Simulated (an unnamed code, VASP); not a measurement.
# GdTe in two plane-wave programs

Wanted: the spread between two codes on one cell, functional and k mesh. The cell is taken from a series of runs on this material, whose earlier steps may have relaxed, scaled, displaced or heated it; both programs get it as it stands.

Main program and level: unnamed code; plane waves, with VASP 6.6.1 beside it; PBE.

## (1) The starting structure

It takes space group P-6m2 (No. 187, hexagonal). The conventional cell has a = 4.142 Å, b = 4.142 Å, c = 4.105 Å, α = 90.00°, β = 90.00°, γ = 120.00°. Nearest to Gd lie 6 Te at 3.15 Å. Te has 6 Gd at 3.15 Å nearest. Farther neighbours and most contacts between anions are not listed.

## (2) the unnamed code: single point, PBE

The unnamed code runs on its default PAW (the set named soft_2) files.

With cell and atoms fixed, the geometry can't cause a difference; cores, projectors, grids and the points listed under the comparison can.

input.yaml

```yaml
crystal:
  lattice:
    - [4.1415481358, 0.0, 0.0]
    - [-2.0707740679, 3.5866858966, 0.0]
    - [0.0, 0.0, 4.10524389]
  atoms:
    - { symbol: Gd, position: [0.0, 0.0, 0.5], spin: 7.0 }
    - { symbol: Te, position: [0.6666666667, 0.3333333333, 0.0] }
magnetization:
  spin_polarized: true
kpoints:
  mp_grid: { grid: [8, 8, 7] }
scf:
  occupations: { method: fermi_dirac, width: 0.1 }
hamiltonian:
  xc: pbe
  pseudopotentials: { kind: paw }
output:
  optics:
    e_range: [0, 30]
    de: 0.05
    sigma: 0.15
    drude_damping: 0.03
    nscf_kmesh: { grid: [11, 11, 10] }
    bands: auto
```

Started as:

```
> dft run input.yaml --threads 2 --pin off --max-ram 5120MiB --backend cpu --events-out ev --progress --plain --runs-dir out
```

Numbers of over 12 decimals in the logs are rounded to 6 here.

The log of the run:

```text
Engine: dft, aarch64-unknown-linux-gnu
Pseudopotentials: kind: paw
Pseudopotential: Gd, paw, valence charge 18, recommended cutoff 420 eV (normal), Gd.paw
Pseudopotential: Te, paw, valence charge 16, recommended cutoff 420 eV (normal), Te.paw
Functional definition: PBE
  parameter kappa = 0.804
  parameter beta = 0.066725
  exchange = pbe_x(kappa = kappa, mu = beta*pi^2/3)
  correlation = pbe_c(beta = beta)
Crystal: 2 atoms, lattice volume = 60.981 Å³
Basis set: ecut = 420 eV, 1177 PW (Γ)
Bands: 25, of which v1, the nominal top of the filled ones, is band 17 counted from 1 (16 counted from 0)
Symmetry: 12 space group operations
Space group: P-6m2 (ITA 187), of the structure as read, at distance tolerance 3.9e-5 Å
Magnetic group: BNS 187.209 (UNI 1439), of the structure as read, at distance tolerance 3.9e-5 Å
k-points: 40 of 448 (time reversal used)
Non-local potential: Gd, projectors of the file, l = 0: 3, l = 1: 2, l = 2: 2, l = 3: 3
Non-local potential: Te, projectors of the file, l = 0: 2, l = 1: 2, l = 2: 2, l = 3: 2
PAW form: soft (Blöchl's): semilocal exchange-correlation on the pseudo side does not see the compensation charge
PAW one-centre angular grid: Gd, 590 points (default); XC on 64 Gauss nodes
PAW one-centre angular grid: Te, 590 points (default); XC on 64 Gauss nodes
Initial density: superposition of atomic densities (chi_scale 0.1, normalization cell, long waves kept (reshape's long-wave potential 0.00 eV rms))
Starting moments: Σ|m| = 7 μB on 1 of 2 sites
Initial wavefunctions: pseudopotential atomic-orbital guess
Functional: x = pbe(κ = 0.804, μ = 0.219515), c = pbe(β = 0.066725)
SCF iter   1: F=—  HF=-16315.855868 eV  |F-HF|=—  |Δ(HF+E_count)|=         —  Δρ=3.17e-2 (↑3.17e-2 ↓2.15e-2)  dr2=3.43e0  dr2_m=3.60e-2  M=7.091 μB ∫|m|=7.168 μB  β_m=0.30  ethr=3.10e-3  ⟨swp⟩=5.5  Hψ=8531  notcnv=0
Mixer restart at iter 1: flushing history
preconditioner: auto → Kerker (q_TF=auto, 2.475 Å⁻¹)  [metal: Δε(μ)=0.025 eV  Ē_g=6.138 eV  σ=0.100 eV  W_gap=0.06  n_scr=20 (ndim 8)  ℏωp=19.0 eV  f_vac=0.000  D(μ)=5.14/eV (n_scr^D=70)]
spin=Collinear: Kerker preconditioning applied to the charge; magnetization (m = ρ↑ − ρ↓) channel mixes plain (no charge-response kernel on spin).
SCF iter   2: F=—  HF=-16315.264754 eV  |F-HF|=—  |Δ(HF+E_count)|=   5.91e-1  Δρ=1.89e-2 (↑1.89e-2 ↓1.41e-2)  dr2=1.34e0  dr2_m=2.02e-2  M=7.164 μB ∫|m|=7.231 μB  β_m=0.43  ethr=3.10e-3  ⟨swp⟩=3.4  Hψ=4426  notcnv=0
SCF iter   3: F=—  HF=-16314.926735 eV  |F-HF|=—  |Δ(HF+E_count)|=   3.38e-1  Δρ=8.07e-3 (↑8.07e-3 ↓7.16e-3)  dr2=2.26e-1  dr2_m=9.09e-3  M=7.273 μB ∫|m|=7.339 μB  β_m=0.52  ethr=3.10e-3  ⟨swp⟩=2.9  Hψ=3210  notcnv=0
SCF iter   4: F=—  HF=-16314.894521 eV  |F-HF|=—  |Δ(HF+E_count)|=   3.22e-2  Δρ=6.17e-3 (↑2.28e-3 ↓6.17e-3)  dr2=2.02e-2  dr2_m=6.25e-3  M=7.417 μB ∫|m|=7.487 μB  β_m=0.76  ethr=6.65e-4  ⟨swp⟩=3.2  Hψ=3965  notcnv=0
SCF iter   5: F=—  HF=-16314.954945 eV  |F-HF|=—  |Δ(HF+E_count)|=   6.04e-2  Δρ=5.75e-3 (↑1.79e-3 ↓5.75e-3)  dr2=1.43e-2  dr2_m=6.40e-3  M=7.525 μB ∫|m|=7.604 μB  β_m=0.33  ethr=5.95e-5  ⟨swp⟩=2.0  Hψ=3917  notcnv=0
SCF iter   6: F=—  HF=-16314.990466 eV  |F-HF|=—  |Δ(HF+E_count)|=   3.55e-2  Δρ=2.81e-3 (↑1.51e-3 ↓2.81e-3)  dr2=3.69e-3  dr2_m=2.00e-3  M=7.603 μB ∫|m|=7.691 μB  β_m=0.74  ethr=4.19e-5  ⟨swp⟩=2.0  Hψ=4257  notcnv=0
SCF iter   7: F=—  HF=-16315.002131 eV  |F-HF|=—  |Δ(HF+E_count)|=   1.17e-2  Δρ=3.95e-4 (↑2.45e-4 ↓3.95e-4)  dr2=4.18e-4  dr2_m=1.48e-5  M=7.678 μB ∫|m|=7.776 μB  β_m=0.87  ethr=1.08e-5  ⟨swp⟩=2.0  Hψ=3819  notcnv=0
SCF iter   8: F=—  HF=-16315.002156 eV  |F-HF|=—  |Δ(HF+E_count)|=   2.51e-5  Δρ=1.50e-4 (↑8.86e-5 ↓1.50e-4)  dr2=5.93e-5  dr2_m=1.92e-6  M=7.678 μB ∫|m|=7.776 μB  β_m=0.94  ethr=1.23e-6  ⟨swp⟩=2.2  Hψ=3247  notcnv=0
SCF iter   9: F=—  HF=-16315.002159 eV  |F-HF|=—  |Δ(HF+E_count)|=   3.03e-6  Δρ=8.63e-5 (↑3.34e-5 ↓8.63e-5)  dr2=3.51e-6  dr2_m=1.82e-6  M=7.680 μB ∫|m|=7.779 μB  β_m=0.97  ethr=1.74e-7  ⟨swp⟩=2.0  Hψ=3520  notcnv=0
SCF iter  10: F=—  HF=-16315.002172 eV  |F-HF|=—  |Δ(HF+E_count)|=   1.27e-5  Δρ=1.04e-5 (↑6.21e-6 ↓1.04e-5)  dr2=2.85e-7  dr2_m=5.33e-9  M=7.678 μB ∫|m|=7.776 μB  β_m=0.98  ethr=1.03e-8  ⟨swp⟩=2.0  Hψ=3665  notcnv=0
SCF iter  11: F=—  HF=-16315.002172 eV  |F-HF|=—  |Δ(HF+E_count)|=   1.56e-7  Δρ=2.90e-6 (↑2.90e-6 ↓2.80e-6)  dr2=4.30e-8  dr2_m=2.02e-10  M=7.678 μB ∫|m|=7.776 μB  β_m=0.99  ethr=8.37e-10  ⟨swp⟩=2.1  Hψ=3538  notcnv=0
SCF iter  12: F=—  HF=-16315.002172 eV  |F-HF|=—  |Δ(HF+E_count)|=   6.11e-9  Δρ=2.30e-6 (↑8.32e-7 ↓2.30e-6)  dr2=5.76e-9  dr2_m=7.80e-10  M=7.678 μB ∫|m|=7.776 μB  β_m=0.91  ethr=1.26e-10  ⟨swp⟩=2.1  Hψ=3173  notcnv=0
SCF iter  13: F=—  HF=-16315.002172 eV  |F-HF|=—  |Δ(HF+E_count)|=   3.53e-9  Δρ=4.15e-7 (↑4.09e-7 ↓4.15e-7)  dr2=4.75e-10  dr2_m=9.13e-12  M=7.678 μB ∫|m|=7.776 μB  β_m=0.96  ethr=1.69e-11  ⟨swp⟩=2.0  Hψ=3665  notcnv=0
SCF iter  14: F=—  HF=-16315.002172 eV  |F-HF|=—  |Δ(HF+E_count)|=  4.44e-10  Δρ=1.95e-7 (↑1.44e-7 ↓1.95e-7)  dr2=5.03e-11  dr2_m=7.04e-12  M=7.678 μB ∫|m|=7.776 μB  β_m=0.98  ethr=1.40e-12  ⟨swp⟩=2.0  Hψ=3639  notcnv=0
SCF iter  15: F=—  HF=-16315.002172 eV  |F-HF|=—  |Δ(HF+E_count)|=  6.18e-11  Δρ=4.45e-8 (↑3.89e-8 ↓4.45e-8)  dr2=3.78e-12  dr2_m=4.66e-13  M=7.678 μB ∫|m|=7.776 μB  β_m=0.99  ethr=1.00e-12  ⟨swp⟩=2.1  Hψ=2560  notcnv=0
SCF iter  16: F=-16315.002172 eV  HF=-16315.002172 eV  |F-HF|=0.00e0  |Δ(HF+E_count)|=    0.00e0  Δρ=5.22e-8 (↑1.05e-8 ↓5.22e-8)  dr2=1.56e-12  dr2_m=3.92e-13  M=7.678 μB ∫|m|=7.776 μB  ethr=1.00e-12  ⟨swp⟩=1.6  Hψ=4529  notcnv=0
SCF 1 converged in 16 iterations: F = -16315.002172 eV  dr2 = 1.56e-12
  greatest PAW one-centre occupation: 0.999 electrons in one spin orbital (limit 2), on the Gd atom at site 0 (counted from 0), in its partial waves of l = 0
the search or the solves at the SCF's close seem to have found levels that the self-consistency loop had missed (the run counts 1). By its estimate they hold under 1e-12 electrons; where the run keeps them, the occupations were computed again with them
NSCF: frozen V_eff on 96 k-points
output.optics: what the bands over the 91 summed would add to eps1, eps2 and the energy-loss function is held between a lower and an upper bound (5 Lanczos steps). eps1, eps2 and their loss function (loss_summed_bands) are given on every row as the summed bands alone make them. Along an axis, on a row where the two bounds hold the loss function to about 1 % of the greater of itself and 0.5 % of |1/eps|, its cell (loss_completed) is given, with the completed eps1 and eps2 that it is formed of (a cell that is left empty reads nan in the table and null in the record). The two bounds hold it so along every axis on all 600 rows up to 30.000 eV. [rest of the remark cut]
SCF converged after 16 iterations
Magnetization: 7.6778 μB (20.8389 up, 13.1611 down)
Absolute magnetization: 7.7767 μB (∫|ρ↑−ρ↓|, with the PAW one-centre terms)
Spin contamination: 0.0184 ħ² per cell (⟨S²⟩ above its minimum at these occupations)
Per-site moments (μB) at R_I (Å): [(7.163712, 1.299914), (-0.036806, 1.299914)]
Free energy (F): -16315.002172 eV
Harris-Foulkes:  -16315.002172 eV  (|F-HF|=0.00e0)
Internal energy: -16314.920729 eV  (E = F + TS)
E sigma→0 (E₀):  -16314.961451 eV
Entropy (-TS):   -0.081443 eV (-40.721 meV/atom)
Fermi energy:    12.187753 eV
--- Per-component energies (eV) ---
  E_band       = -250.672702
  E_kinetic    = 583.379549
  E_local      = -3276.963420  (includes V_loc(G=0)·N_el)
  E_nonlocal   = -16.804224
  E_hartree    = 1652.457421
  E_xc         = -357.963714
  E_vxc        = -357.788718  (∫ρ·V_xc dr)
  E_paw        = -11114.445474  (= ΣΔE_a)
  E_vpaw       = -487.410482  (= ΣTr[D̂ρ^β])
  E_aug_tail   = -0.000178  (compensation charges beyond the density's cutoff)
  E_ewald      = -3784.580689
  E_smearing   = -0.081443  (= −TS)
  E_closure    = -0.000000  (closes the sum)
  Σ components = -16315.002172   (vs F -16315.002172, Δ=0.00e0)
--- Band table (eV; the first three rows and the last of 80) ---
  k-point 0 ↑: bands = [... 13 lower, 7.4313, 7.4412, 7.4412, 7.4630, 9.9660, 9.9660, 10.3792, 10.7106, ... 4 higher]
  k-point 1 ↑: bands = [... 13 lower, 7.4201, 7.4482, 7.4482, 7.4631, 8.9308, 10.0673, 10.0673, 11.9201, ... 4 higher]
  k-point 2 ↑: bands = [... 13 lower, 7.4151, 7.4626, 7.4626, 7.4633, 7.6697, 10.3017, 10.3017, 13.0396, ... 4 higher]
  k-point 39 ↓: bands = [... 13 lower, 12.5303, 12.5603, 12.6071, 12.6166, 12.6269, 12.6521, 12.6532, 13.6192, ... 4 higher]
```

The job ended after 23 min (2 threads of Arm Neoverse N1, shared host).

Reading the cycles: dr2 is the Hartree energy of the density residual (eV), the measure of convergence; HF is the Harris–Foulkes estimate of the energy, which meets the free energy F at convergence.

## (3) VASP: single point, PBE

The same cell, functional, mesh and smearing now go to VASP, with its own data sets.

Lines of VASP's logs that name or quote its potential files are left out.

INCAR

```
SYSTEM = GdTe
PREC = Accurate
ENCUT = 520
EDIFF = 1E-06
NELM = 200
ISMEAR = -1
SIGMA = 0.1
LREAL = .FALSE.
ALGO = Normal
GGA = PE
NBANDS = 24
ISPIN = 2
MAGMOM = 7.16 -0.04
LASPH = .TRUE.
LMAXMIX = 6
AMIX = 0.2
BMIX = 1E-04
AMIX_MAG = 0.8
BMIX_MAG = 1E-04
LORBIT = 11
LWAVE = .FALSE.
LCHARG = .FALSE.
ISIF = 2
GGA_COMPAT = .FALSE.
KPAR = 2
```

POSCAR

```
GdTe
1.0
    4.1415481358      0.0000000000      0.0000000000
   -2.0707740679      3.5866858966      0.0000000000
    0.0000000000      0.0000000000      4.1052438900
Gd Te
1 1
Direct
    0.0000000000      0.0000000000      0.5000000000
    0.6666666667      0.3333333333      0.0000000000
```

KPOINTS

```
Automatic mesh
0
Gamma
8 8 7
0 0 0
```

PAW data sets: Gd and Te (PBE family, release 64).

Started as:

```
> mpirun -np 2 vasp_std
```

The log of the run:

```text
[banner, memory and clock lines left out]
running    2 mpi-ranks, on    1 nodes
 distrk:  each k-point on    1 cores,    2 groups
 distr:  one band on    1 cores,    1 groups

 POSCAR found type information on POSCAR GdTe
 POSCAR found :  2 types and       2 ions
 LDA part: xc-table for (Slater+PW92), standard interpolation
 POSCAR, INCAR and KPOINTS ok, starting setup
 FFT: planning ... GRIDC
 FFT: planning ... GRID_SOFT
 FFT: planning ... GRID
 WAVECAR not read
 entering main loop
       N       E                     dE             d eps       ncg     rms          rms(c)
DAV:   1     0.138045552781E+03    0.13805E+03   -0.82104E+03  5600   0.441E+03
DAV:   2     0.619386258014E+01   -0.13185E+03   -0.11907E+03  5640   0.423E+02
DAV:   3    -0.127103645054E+02   -0.18904E+02   -0.18628E+02  5880   0.955E+01
DAV:   4    -0.153188828392E+02   -0.26085E+01   -0.25947E+01  7144   0.248E+01
DAV:   5    -0.154291078891E+02   -0.11023E+00   -0.11019E+00  5624   0.680E+00    0.373E+01
DAV:   6    -0.174427822090E+02   -0.20137E+01   -0.33160E+00  5624   0.631E+01    0.265E+01
DAV:   7    -0.176507457035E+02   -0.20796E+00   -0.36181E-01  6432   0.745E+00    0.218E+01
DAV:   8    -0.176688875054E+02   -0.18142E-01   -0.41119E-01  5216   0.237E+01    0.197E+01
DAV:   9    -0.176666756074E+02    0.22119E-02   -0.66849E-02  6808   0.492E+00    0.126E+01
DAV:  10    -0.176620653454E+02    0.46103E-02   -0.36674E-02  5248   0.662E+00    0.577E+00
DAV:  11    -0.176622137985E+02   -0.14845E-03   -0.69601E-03  6432   0.166E+00    0.119E+00
DAV:  12    -0.176623666049E+02   -0.15281E-03   -0.10865E-03  6816   0.751E-01    0.248E-01
DAV:  13    -0.176623606669E+02    0.59380E-05   -0.26100E-04  7016   0.134E-01    0.208E-01
DAV:  14    -0.176623308349E+02    0.29832E-04   -0.36986E-05  6480   0.113E-01    0.131E-01
DAV:  15    -0.176623223129E+02    0.85220E-05   -0.33634E-05  5744   0.135E-01    0.804E-02
DAV:  16    -0.176623224875E+02   -0.17463E-06   -0.41776E-06  5536   0.359E-02
   1 F= -.17662322E+02 E0= -.17622704E+02  d E =-.792367E-01  mag=     7.6857
```

From OUTCAR (step 3):

```text
ion  position               nearest neighbor table
   1  0.000  0.000  0.500-   2 3.15   2 3.15   2 3.15   2 3.15   2 3.15   2 3.15
   2  0.667  0.333  0.000-   1 3.15   1 3.15   1 3.15   1 3.15   1 3.15   1 3.15

  LATTYP: Found a hexagonal cell.
 ALAT       =     4.1415481358
 C/A-ratio  =     0.9912341365

 Subroutine GETGRP returns: Found 12 space group operations
 (whereof 12 operations were pure point group operations)

The static configuration has the point symmetry D_3h.

 Found     40 irreducible k-points:

   k-points           NKPTS =     40   k-points in BZ     NKDIM =     40   number of bands    NBANDS=     24

   dimension x,y,z NGX =    32 NGY =   32 NGZ =   32
   dimension x,y,z NGXF=    64 NGYF=   64 NGZF=   64

   ENCUT  =  520.0 eV  38.22 Ry    6.18 a.u.   7.70  7.70  7.63*2*pi/ulx,y,z

   NELECT =      24.0000    total number of electrons

 k-points in reciprocal lattice and weights: Automatic mesh
   0.00000000  0.00000000  0.00000000       0.002
   0.12500000  0.00000000  0.00000000       0.013
   0.25000000  0.00000000  0.00000000       0.013
   0.37500000  0.00000000  0.00000000       0.013
   0.50000000  0.00000000  0.00000000       0.007
   0.12500000  0.12500000  0.00000000       0.013
   0.25000000  0.12500000  0.00000000       0.027
   0.37500000  0.12500000  0.00000000       0.027
   0.25000000  0.25000000  0.00000000       0.013
[...]
0.25000000  0.25000000  0.42857143       0.027
   0.37500000  0.25000000  0.42857143       0.027

 average (electrostatic) potential at core
       1 -40.4236       2 -89.0547

 E-fermi :   5.6096

 spin component 1
 k-point     1 :       0.0000    0.0000    0.0000
  band No.  band energies     occupation
    ...
     12       0.7578      1.00000
     13       3.3841      1.00000
     14       3.3841      1.00000
     15       3.7932      1.00000
     16       4.1240      1.00000
     17       6.8944      0.00000
     18       7.9695      0.00000
     19       7.9695      0.00000
     20       8.5079      0.00000
     21       8.5079      0.00000
    ...

 k-point     2 :       0.1250    0.0000    0.0000
  band No.  band energies     occupation
    ...
     12       0.7498      1.00000
     13       2.7154      1.00000
     14       3.4404      1.00000
     15       3.6331      1.00000
     16       4.3023      1.00000
     17       7.3468      0.00000
     18       7.8910      0.00000
     19       8.2458      0.00000
     20       8.3238      0.00000
     21       8.4322      0.00000
    ...

 k-point     3 :       0.2500    0.0000    0.0000
  band No.  band energies     occupation
    ...
     12       0.7518      1.00000
     13       1.5996      1.00000
     14       3.3093      1.00000
     15       3.5566      1.00000
     16       4.6366      0.99994
     17       7.0622      0.00000
     18       7.7136      0.00000
     19       8.4122      0.00000
     20       8.7823      0.00000
     21       9.1561      0.00000
    ...

 k-point     4 :       0.3750    0.0000    0.0000
  band No.  band energies     occupation
    ...
     12       0.7672      1.00000
     13       0.8659      1.00000
     14       3.0431      1.00000
     15       3.6421      1.00000
     16       4.6270      0.99995
     17       7.5224      0.00000
     18       7.5504      0.00000
     19       8.6054      0.00000
     20       9.0983      0.00000
     21       9.3769      0.00000
    ...

 k-point     5 :       0.5000    0.0000    0.0000
  band No.  band energies     occupation
    ...
     12       0.7743      1.00000
     13       0.7770      1.00000
     14       2.9445      1.00000
     15       3.6683      1.00000
     16       4.5145      0.99998
     17       7.4864      0.00000
     18       8.6250      0.00000
     19       8.7580      0.00000
     20       8.7885      0.00000
     21       9.1564      0.00000
    ...

 k-point     6 :       0.1250    0.1250    0.0000
  band No.  band energies     occupation
    ...
     12       0.7500      1.00000
     13       1.9390      1.00000
     14       3.3997      1.00000
     15       3.4011      1.00000
     16       4.6121      0.99995
     17       7.1818      0.00000
     18       7.6735      0.00000
     19       8.3090      0.00000
     20       8.7573      0.00000
     21       9.0272      0.00000
    ...

  Total        0.3941318      0.3941318      0.3440578      0.0000000      0.0000000     -0.0000000
  in kB       10.3551662     10.3551662      9.0395538      0.0000000      0.0000000     -0.0000000
  external PRESSURE =       9.9166288 kB  Pullay stress =       0.0000000 kB

  energy-cutoff  :      520.00
  volume of cell :       60.98
      direct lattice vectors                 reciprocal lattice vectors
     4.141548136  0.000000000  0.000000000     0.241455602  0.139404457  0.000000000
    -2.070774068  3.586685897  0.000000000     0.000000000  0.278808914  0.000000000
     0.000000000  0.000000000  4.105243890     0.000000000  0.000000000  0.243590887

 POSITION                                       TOTAL-FORCE (eV/Angst)
 -----------------------------------------------------------------------------------
      0.00000      0.00000      2.05262         0.000000      0.000000      0.000000
      2.07077      1.19556      0.00000        -0.000000      0.000000      0.000000
 -----------------------------------------------------------------------------------
    total drift:                               -0.000000      0.000000      0.000000

  FREE ENERGIE OF THE ION-ELECTRON SYSTEM (eV)
  ---------------------------------------------------
  free  energy   TOTEN  =       -17.6623224875 eV

  energy  without entropy=      -17.5830858310  energy(sigma->0) =      -17.62270416

 total charge
# of ion       s       p       d       f       tot
--------------------------------------------------
    1        2.021   5.598   0.535   7.057  15.210
    2        1.338   2.123   0.030   0.000   3.491
--------------------------------------------------
tot          3.359   7.721   0.565   7.057  18.701

 magnetization (x)
# of ion       s       p       d       f       tot
--------------------------------------------------
    1        0.001  -0.070   0.251   6.745   6.928
    2       -0.007  -0.057   0.016   0.000  -0.048
--------------------------------------------------
tot         -0.006  -0.127   0.268   6.745   6.880

[... 6 further parts left out ...]
```

The cell holds one magnetic atom, so no antiferromagnetic order fits into it. Without U or exact exchange, f electrons of an open shell come out too delocalised.

## (4) Side by side

Known differences besides the potentials themselves: VASP starts from the moments at which the unnamed code ended; the data sets hold 34 valence electrons in the unnamed code (on its default PAW (the set named soft_2) files) and 24 in VASP; the cutoff is 420 eV in the unnamed code and 520 eV in VASP; site moments are counted in spheres of each program's own size. Total energies have different zeros and are not compared.

Both answers:

| quantity | unnamed code | VASP | difference |
| --- | --- | --- | --- |
| total moment (μB) | 7.68 | 7.69 | -0.01 |
| moment on Gd1 (μB) | 7.16 | 6.93 | +0.24 |

## (5) Outcome

```
difference in total moment (single point, PBE) : -0.0079 μB
```

What this shows: The difference in total moment is -0.0079 μB (single point, PBE). The data sets hold unlike numbers of valence electrons (34 in the unnamed code and 24 in VASP), so part of the differences may come from the potentials. Such differences can come from data sets, numerical settings and the points named under the comparisons, not from the functional's error against experiment.

[Lines on the potential files, build, host, timing and source positions are cut from VASP's logs without a mark.]

[Logs are printed without paths, hosts, clocks, repeated set-up lines and the standing remarks that a program may print on its own settings, such as how far it seeks lower states.]

[Hosts, paths, dates, database ids (printed as entryN), source tags and the programs' standing remarks are cut or masked in the printed files.]

[VASP runs that did not converge can be left out without a line of their own.]
